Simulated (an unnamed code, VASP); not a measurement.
# Cross-check of NdN between VASP and the unnamed code

Wanted: the spread between two codes on one cell, functional and k mesh. The cell is taken from a series of VASP runs on this material, whose earlier steps may have relaxed, scaled or displaced it; both programs get it as it stands. Other levels of theory on this material are compared in a session of their own.

Calculated with the unnamed code; plane waves, with VASP 6.6.1 beside it; band structure at LDA, DFT+U and band structure at r2SCAN, DFT+U.

In doubt: a part-filled 4f shell, where there is one, can sit in one of many states, so energies may not be the lowest and differences between runs may mislead; derivatives with an open 4f shell can jump between states, which bears on forces and vibrations.

**1. Starting point**

It takes space group Fm-3m (No. 225, cubic). The conventional cell has a = 5.132 Å, b = 5.132 Å, c = 5.132 Å, α = 90.00°, β = 90.00°, γ = 90.00°. Nd has 6 N at 2.57 Å nearest. N has 6 Nd at 2.57 Å nearest. Farther neighbours and most contacts between anions are not listed.

**2. VASP: band structure, LDA, DFT+U**

A single point gives forces, pressure and levels at one fixed geometry, so differences don't come from the geometry; what else differs is listed under the comparison.

Lines of VASP's logs that name or quote its potential files are left out.

INCAR

```
SYSTEM = NdN
PREC = Accurate
ENCUT = 460
EDIFF = 1E-06
NELM = 100
ISMEAR = 0
SIGMA = 0.03
LREAL = .FALSE.
ALGO = Normal
GGA = CA
NBANDS = 22
ISPIN = 2
MAGMOM = 3 0
LDAU = .TRUE.
LDAUTYPE = 2
LDAUL = 3 -1
LDAUU = 6 0
LDAUJ = 0 0
LDAUPRINT = 1
LASPH = .TRUE.
LMAXMIX = 6
LORBIT = 11
LWAVE = .FALSE.
LCHARG = .FALSE.
KPAR = 4
```

POSCAR

```
NdN
1.0
    0.0000000000      2.5660000000      2.5660000000
    2.5660000000      0.0000000000      2.5660000000
    2.5660000000      2.5660000000      0.0000000000
Nd N
1 1
Direct
    0.5000000000      0.5000000000      0.5000000000
    0.0000000000      0.0000000000      0.0000000000
```

KPOINTS

```
Automatic mesh
0
Gamma
8 8 8
0 0 0
```

KPOINTS_OPT

```
Line mode
10
Line-mode
Reciprocal
  0.00000000   0.00000000   0.00000000 GAMMA
  0.50000000   0.00000000   0.50000000 X

  0.50000000   0.00000000   0.50000000 X
  0.50000000   0.25000000   0.75000000 W

  0.50000000   0.25000000   0.75000000 W
  0.37500000   0.37500000   0.75000000 K

  0.37500000   0.37500000   0.75000000 K
  0.00000000   0.00000000   0.00000000 GAMMA

  0.00000000   0.00000000   0.00000000 GAMMA
  0.50000000   0.50000000   0.50000000 L

  0.50000000   0.50000000   0.50000000 L
  0.62500000   0.25000000   0.62500000 U

  0.62500000   0.25000000   0.62500000 U
  0.50000000   0.25000000   0.75000000 W

  0.50000000   0.25000000   0.75000000 W
  0.50000000   0.50000000   0.50000000 L

  0.50000000   0.50000000   0.50000000 L
  0.37500000   0.37500000   0.75000000 K

  0.62500000   0.25000000   0.62500000 U
  0.50000000   0.00000000   0.50000000 X
```

Potentials, in the order of the species: Nd and N (PBE family, release 64).

The run is started by

```sh
$ mpirun -np 4 vasp_std
```

Numbers of over 12 decimals in the logs are rounded to 6 here.

Log:

```text
[banner, memory and clock lines left out]
running    4 mpi-ranks, on    1 nodes
 distrk:  each k-point on    1 cores,    4 groups
 distr:  one band on    1 cores,    1 groups

 POSCAR found type information on POSCAR NdN
 POSCAR found :  2 types and       2 ions
|                                                                             |
|               ----> ADVICE to this user running VASP <----                  |
|                                                                             |
|     You enforced a specific xc type in the INCAR file but a different       |
|     [... a line on the potential file left out ...]
|     I HOPE YOU KNOW WHAT YOU ARE DOING!                                     |
|                                                                             |

 LDA part: xc-table for (Slater(with rela. corr.)+CA(PZ))
 , standard interpolation
 POSCAR, INCAR and KPOINTS ok, starting setup
 FFT: planning ... GRIDC
 FFT: planning ... GRID_SOFT
 FFT: planning ... GRID
 WAVECAR not read
 entering main loop
       N       E                     dE             d eps       ncg     rms          rms(c)
DAV:   1     0.101210181531E+03    0.10121E+03   -0.69505E+03  3626   0.197E+03
DAV:   2    -0.107579502978E+02   -0.11197E+03   -0.98756E+02  4132   0.309E+02
DAV:   3    -0.202750900853E+02   -0.95171E+01   -0.93650E+01  4200   0.105E+02
DAV:   4    -0.206366579306E+02   -0.36157E+00   -0.35818E+00  4064   0.103E+01
DAV:   5    -0.207363834789E+02   -0.99726E-01   -0.99663E-01  3826   0.287E+00    0.426E+01
DAV:   6    -0.656975550572E+02   -0.44961E+02   -0.29778E+02  3284   0.170E+02    0.103E+02
DAV:   7    -0.129279288946E+02    0.52770E+02   -0.13034E+02  3438   0.182E+02    0.598E+01
DAV:   8    -0.142458496410E+02   -0.13179E+01   -0.63845E+01  4210   0.378E+01    0.563E+01
DAV:   9    -0.133679132375E+02    0.87794E+00   -0.37676E+00  4090   0.153E+01    0.672E+01
DAV:  10    -0.119753493704E+02    0.13926E+01   -0.17909E+00  3592   0.244E+01    0.301E+01
DAV:  11    -0.152507548041E+02   -0.32754E+01   -0.21293E+02  3978   0.346E+01    0.377E+01
DAV:  12    -0.154665796838E+02   -0.21582E+00   -0.79141E-01  3942   0.218E+01    0.227E+01
DAV:  13    -0.164201614701E+02   -0.95358E+00   -0.53843E-01  4124   0.904E+00    0.171E+01
DAV:  14    -0.170658610122E+02   -0.64570E+00   -0.11652E-01  4026   0.615E+00    0.906E+00
[...]
DAV:  18    -0.172640382383E+02    0.14878E-02   -0.63245E-03  4542   0.118E+00    0.503E-01
DAV:  19    -0.172658539132E+02   -0.18157E-02   -0.28946E-03  3886   0.168E+00    0.628E-01
DAV:  20    -0.172660561973E+02   -0.20228E-03   -0.52301E-04  4138   0.309E-01    0.186E-01
DAV:  21    -0.172662953685E+02   -0.23917E-03   -0.52638E-04  3854   0.816E-01    0.145E-01
DAV:  22    -0.172662382094E+02    0.57159E-04   -0.84504E-05  4134   0.327E-01    0.208E-01
DAV:  23    -0.172662551301E+02   -0.16921E-04   -0.45467E-05  3966   0.161E-01    0.679E-02
DAV:  24    -0.172662705200E+02   -0.15390E-04   -0.32581E-06  3704   0.220E-02    0.525E-02
DAV:  25    -0.172662700151E+02    0.50489E-06   -0.78952E-06  3514   0.780E-02
   1 F= -.17266270E+02 E0= -.17266219E+02  d E =-.102946E-03  mag=     2.9769
 Start KPOINTS_OPT (optional k-point list driver)
k-point batch [1-29\100]
       N       E                     dE             ncg
DAV:   1    -0.307386366990E+03   -0.17556E+05     3724
DAV:   2    -0.317452994359E+04   -0.28671E+04     4112
DAV:   3    -0.343092661544E+04   -0.25640E+03     4194
DAV:   4    -0.344326833163E+04   -0.12342E+02     4028
DAV:   5    -0.344779462303E+04   -0.45263E+01     3848
DAV:   6    -0.344792443407E+04   -0.12981E+00     3820
DAV:   7    -0.344793140873E+04   -0.69747E-02     3686
DAV:   8    -0.344793172502E+04   -0.31629E-03     2946
DAV:   9    -0.344793177071E+04   -0.45686E-04     3082
DAV:  10    -0.344793177270E+04   -0.19889E-05     2286
DAV:  11    -0.344793177286E+04   -0.16085E-06     1882
[...]
k-point batch [88-100\100]
       N       E                     dE             ncg
DAV:   1     0.101536381143E+05   -0.90989E+04     1648
DAV:   2     0.890358351017E+04   -0.12501E+04     1860
DAV:   3     0.878810657097E+04   -0.11548E+03     1884
DAV:   4     0.878252059853E+04   -0.55860E+01     1766
DAV:   5     0.878021538306E+04   -0.23052E+01     1712
DAV:   6     0.878016090505E+04   -0.54478E-01     1696
DAV:   7     0.878015746402E+04   -0.34410E-02     1628
DAV:   8     0.878015732792E+04   -0.13610E-03     1324
DAV:   9     0.878015730684E+04   -0.21079E-04     1436
DAV:  10     0.878015730593E+04   -0.90796E-06     1044
```

Parts of OUTCAR (step 2):

```text
ion  position               nearest neighbor table
   1  0.500  0.500  0.500-   2 2.57   2 2.57   2 2.57   2 2.57   2 2.57   2 2.57
   2  0.000  0.000  0.000-   1 2.57   1 2.57   1 2.57   1 2.57   1 2.57   1 2.57

  LATTYP: Found a face centered cubic cell.
 ALAT       =     5.1320000000

 Subroutine GETGRP returns: Found 48 space group operations
 (whereof 48 operations were pure point group operations)

The static configuration has the point symmetry O_h .

 Found     29 irreducible k-points:

   k-points           NKPTS =     29   k-points in BZ     NKDIM =     29   number of bands    NBANDS=     22

   dimension x,y,z NGX =    28 NGY =   28 NGZ =   28
   dimension x,y,z NGXF=    56 NGYF=   56 NGZF=   56

   ENCUT  =  460.0 eV  33.81 Ry    5.81 a.u.   6.35  6.35  6.35*2*pi/ulx,y,z

   NELECT =      19.0000    total number of electrons

 k-points in reciprocal lattice and weights: Automatic mesh
   0.00000000  0.00000000  0.00000000       0.002
   0.12500000  0.00000000  0.00000000       0.016
   0.25000000  0.00000000  0.00000000       0.016
   0.37500000  0.00000000  0.00000000       0.016
   0.50000000  0.00000000  0.00000000       0.008
   0.12500000  0.12500000  0.00000000       0.012
   0.25000000  0.12500000  0.00000000       0.047
   0.37500000  0.12500000  0.00000000       0.047
   0.50000000  0.12500000  0.00000000       0.047
[...]
-0.37500000  0.50000000  0.12500000       0.023
  -0.25000000  0.50000000  0.25000000       0.012

atom =   1  type =  1  l = 3

 onsite density matrix

spin component  1

  0.6130 -0.0000  0.4699 -0.0000 -0.0000  0.0000 -0.0000
 -0.0000  0.0035  0.0000  0.0000 -0.0000  0.0000  0.0000
  0.4699  0.0000  0.3704  0.0000 -0.0000  0.0000 -0.0000
 -0.0000  0.0000  0.0000  0.9771 -0.0000  0.0000 -0.0000
 -0.0000 -0.0000 -0.0000 -0.0000  0.3704 -0.0000 -0.4699
  0.0000  0.0000  0.0000  0.0000 -0.0000  0.0064  0.0000
 -0.0000  0.0000 -0.0000 -0.0000 -0.4699  0.0000  0.6130

spin component  2

  0.0082  0.0000  0.0033  0.0000  0.0000 -0.0000  0.0000
  0.0000  0.0006 -0.0000  0.0000  0.0000  0.0000 -0.0000
  0.0033 -0.0000  0.0066 -0.0000 -0.0000 -0.0000 -0.0000
  0.0000  0.0000 -0.0000  0.0108 -0.0000 -0.0000  0.0000
  0.0000  0.0000 -0.0000 -0.0000  0.0066  0.0000 -0.0033
 -0.0000  0.0000 -0.0000 -0.0000  0.0000  0.0040 -0.0000
  0.0000 -0.0000 -0.0000  0.0000 -0.0033 -0.0000  0.0082

 occupancies and eigenvectors

  o =  0.0006  v =  0.0000  0.0000  0.0000  0.0000  0.0000  0.0000  0.0000  0.0000  1.0000 -0.0000 -0.0000  0.0000  0.0000  0.0000      0.0000  0.0000  0.0000  0.0000  0.0000  0.0000  0.0000  0.0000  0.0000  0.0000  0.0000  0.0000  0.0000  0.0000
  o =  0.0035  v =  0.0000 -1.0000 -0.0000 -0.0000 -0.0000 -0.0000 -0.0000  0.0000  0.0000  0.0000  0.0000  0.0000  0.0000  0.0000      0.0000  0.0000  0.0000  0.0000  0.0000  0.0000  0.0000  0.0000  0.0000  0.0000  0.0000  0.0000  0.0000  0.0000
  o =  0.0040  v =  0.0000  0.0000  0.0000  0.0000  0.0000  0.0000  0.0000  0.0051  0.0000 -0.0066  0.0000 -0.7905  0.0003 -0.6124      0.0000  0.0000  0.0000  0.0000  0.0000  0.0000  0.0000  0.0000  0.0000  0.0000  0.0000  0.0000  0.0000  0.0000
  o =  0.0040  v =  0.0000  0.0000  0.0000  0.0000  0.0000  0.0000  0.0000  0.6124 -0.0000 -0.7905 -0.0000  0.0066  0.0005  0.0051      0.0000  0.0000  0.0000  0.0000  0.0000  0.0000  0.0000  0.0000  0.0000  0.0000  0.0000  0.0000  0.0000  0.0000
  o =  0.0040  v =  0.0000  0.0000  0.0000  0.0000  0.0000  0.0000  0.0000  0.0003  0.0000 -0.0004 -0.0000 -0.0002 -1.0000 -0.0002      0.0000  0.0000  0.0000  0.0000  0.0000  0.0000  0.0000  0.0000  0.0000  0.0000  0.0000  0.0000  0.0000  0.0000
  o =  0.0064  v =  0.0000  0.0000  0.0000  0.0000 -0.0172 -0.9998 -0.0133  0.0000  0.0000  0.0000  0.0000  0.0000  0.0000  0.0000      0.0000  0.0000  0.0000  0.0000  0.0000  0.0000  0.0000  0.0000  0.0000  0.0000  0.0000  0.0000  0.0000  0.0000
  o =  0.0064  v =  0.6124  0.0000 -0.7906  0.0000  0.0000 -0.0000  0.0000  0.0000  0.0000  0.0000  0.0000  0.0000  0.0000  0.0000      0.0000  0.0000  0.0000  0.0000  0.0000  0.0000  0.0000  0.0000  0.0000  0.0000  0.0000  0.0000  0.0000  0.0000
  o =  0.0064  v =  0.0000 -0.0000  0.0000 -0.0000  0.7904 -0.0217  0.6122  0.0000  0.0000  0.0000  0.0000  0.0000  0.0000  0.0000      0.0000  0.0000  0.0000  0.0000  0.0000  0.0000  0.0000  0.0000  0.0000  0.0000  0.0000  0.0000  0.0000  0.0000
  o =  0.0108  v =  0.0000  0.0000  0.0000  0.0000  0.0000  0.0000  0.0000 -0.0000  0.0000  0.0000 -1.0000 -0.0005  0.0000  0.0007      0.0000  0.0000  0.0000  0.0000  0.0000  0.0000  0.0000  0.0000  0.0000  0.0000  0.0000  0.0000  0.0000  0.0000
  o =  0.0108  v =  0.0000  0.0000  0.0000  0.0000  0.0000  0.0000  0.0000  0.7906  0.0000  0.6124  0.0000 -0.0000 -0.0000  0.0000      0.0000  0.0000  0.0000  0.0000  0.0000  0.0000  0.0000  0.0000  0.0000  0.0000  0.0000  0.0000  0.0000  0.0000
  o =  0.0108  v =  0.0000  0.0000  0.0000  0.0000  0.0000  0.0000  0.0000  0.0000  0.0000  0.0000 -0.0009  0.6124  0.0000 -0.7906      0.0000  0.0000  0.0000  0.0000  0.0000  0.0000  0.0000  0.0000  0.0000  0.0000  0.0000  0.0000  0.0000  0.0000
  o =  0.9771  v =  0.0000 -0.0000 -0.0000 -0.0641  0.6111  0.0000 -0.7889  0.0000  0.0000  0.0000  0.0000  0.0000  0.0000  0.0000      0.0000  0.0000  0.0000  0.0000  0.0000  0.0000  0.0000  0.0000  0.0000  0.0000  0.0000  0.0000  0.0000  0.0000
  o =  0.9771  v = -0.7906  0.0000 -0.6124  0.0000  0.0000 -0.0000  0.0000  0.0000  0.0000  0.0000  0.0000  0.0000  0.0000  0.0000      0.0000  0.0000  0.0000  0.0000  0.0000  0.0000  0.0000  0.0000  0.0000  0.0000  0.0000  0.0000  0.0000  0.0000
  o =  0.9771  v =  0.0000 -0.0000  0.0000  0.9979  0.0392  0.0000 -0.0507  0.0000  0.0000  0.0000  0.0000  0.0000  0.0000  0.0000      0.0000  0.0000  0.0000  0.0000  0.0000  0.0000  0.0000  0.0000  0.0000  0.0000  0.0000  0.0000  0.0000  0.0000

 average (electrostatic) potential at core
       1 -56.2905       2 -61.7359

 E-fermi :   5.0994

 spin component 1
 k-point     1 :       0.0000    0.0000    0.0000
  band No.  band energies     occupation
    ...
      4     -12.2250      1.00000
      5      -7.1961      1.00000
      6       1.4864      1.00000
      7       1.4864      1.00000
      8       1.4864      1.00000
      9       5.5003      0.00000
     10       5.5003      0.00000
     11       5.5003      0.00000
     12       6.7789      0.00000
     13       7.4457      0.00000
    ...

 k-point     2 :       0.1250    0.0000    0.0000
  band No.  band energies     occupation
    ...
      7       1.5165      1.00000
      8       1.5165      1.00000
      9       4.6112      1.00000
     10       4.8981      1.00000
     11       4.8981      1.00000
     12       6.6845      0.00000
     13       7.4934      0.00000
     14       7.4934      0.00000
     15       7.8332      0.00000
     16       7.8896      0.00000
    ...

 k-point     3 :       0.2500    0.0000    0.0000
  band No.  band energies     occupation
    ...
      7       1.6168      1.00000
      8       1.6168      1.00000
      9       3.2722      1.00000
     10       3.8796      1.00000
     11       3.8796      1.00000
     12       6.8009      0.00000
     13       7.4860      0.00000
     14       7.4860      0.00000
     15       7.8377      0.00000
     16       8.5194      0.00000
    ...

 k-point     4 :       0.3750    0.0000    0.0000
  band No.  band energies     occupation
    ...
      7       1.8070      1.00000
      8       1.8070      1.00000
      9       2.3225      1.00000
     10       3.0346      1.00000
     11       3.0346      1.00000
     12       7.0391      0.00000
     13       7.4816      0.00000
     14       7.4816      0.00000
     15       7.8420      0.00000
     16       9.3208      0.00000
    ...

 k-point     5 :       0.5000    0.0000    0.0000
  band No.  band energies     occupation
    ...
      7       1.9841      1.00000
      8       1.9841      1.00000
      9       2.0033      1.00000
     10       2.6278      1.00000
     11       2.6278      1.00000
     12       7.1450      0.00000
     13       7.4813      0.00000
     14       7.4813      0.00000
     15       7.8439      0.00000
     16       9.8936      0.00000
    ...

 k-point     6 :       0.1250    0.1250    0.0000
  band No.  band energies     occupation
    ...
      5      -6.8259      1.00000
      6       1.4399      1.00000
      7       1.5322      1.00000
      8       1.5322      1.00000
      9       4.0769      1.00000
     10       5.1591      0.00244
     11       5.1591      0.00244
     12       6.3662      0.00000
     13       7.3812      0.00000
     14       7.6898      0.00000
    ...

  Total       -1.3749766     -1.3749766     -1.3749766      0.0000000     -0.0000000      0.0000000
  in kB      -65.1937454    -65.1937454    -65.1937454      0.0000000     -0.0000000      0.0000000
  external PRESSURE =     -65.1937454 kB  Pullay stress =       0.0000000 kB

  energy-cutoff  :      460.00
  volume of cell :       33.79
      direct lattice vectors                 reciprocal lattice vectors
     0.000000000  2.566000000  2.566000000    -0.194855807  0.194855807  0.194855807
     2.566000000  0.000000000  2.566000000     0.194855807 -0.194855807  0.194855807
     2.566000000  2.566000000  0.000000000     0.194855807  0.194855807 -0.194855807

 POSITION                                       TOTAL-FORCE (eV/Angst)
 -----------------------------------------------------------------------------------
      2.56600      2.56600      2.56600         0.000000      0.000000     -0.000000
      0.00000      0.00000      0.00000         0.000000     -0.000000      0.000000
 -----------------------------------------------------------------------------------
    total drift:                                0.000000      0.000000      0.000000

  FREE ENERGIE OF THE ION-ELECTRON SYSTEM (eV)
  ---------------------------------------------------
  free  energy   TOTEN  =       -17.2662700151 eV

  energy  without entropy=      -17.2661670689  energy(sigma->0) =      -17.26621854

 total charge
# of ion       s       p       d       f       tot
--------------------------------------------------
    1        1.973   5.381   0.599   2.994  10.946
    2        1.246   2.331   0.000   0.000   3.578
--------------------------------------------------
tot          3.219   7.712   0.599   2.994  14.524

 magnetization (x)
# of ion       s       p       d       f       tot
--------------------------------------------------
    1       -0.005  -0.104   0.059   2.905   2.855
    2       -0.005  -0.086   0.000   0.000  -0.091
--------------------------------------------------
tot         -0.011  -0.190   0.059   2.905   2.764

[... 6 further parts left out ...]
```

DFT+U on an f shell has many metastable occupations, and no search among them was made.

(Continued in part 2 of 2.)

[Lines on the potential files, build, host, timing and source positions are cut from VASP's logs without a mark.]

[Logs are printed without paths, hosts, clocks, repeated set-up lines and the standing remarks that a program may print on its own settings, such as how far it seeks lower states.]

[Hosts, paths, dates, database ids (printed as entryN), source tags and the programs' standing remarks are cut or masked in the printed files.]
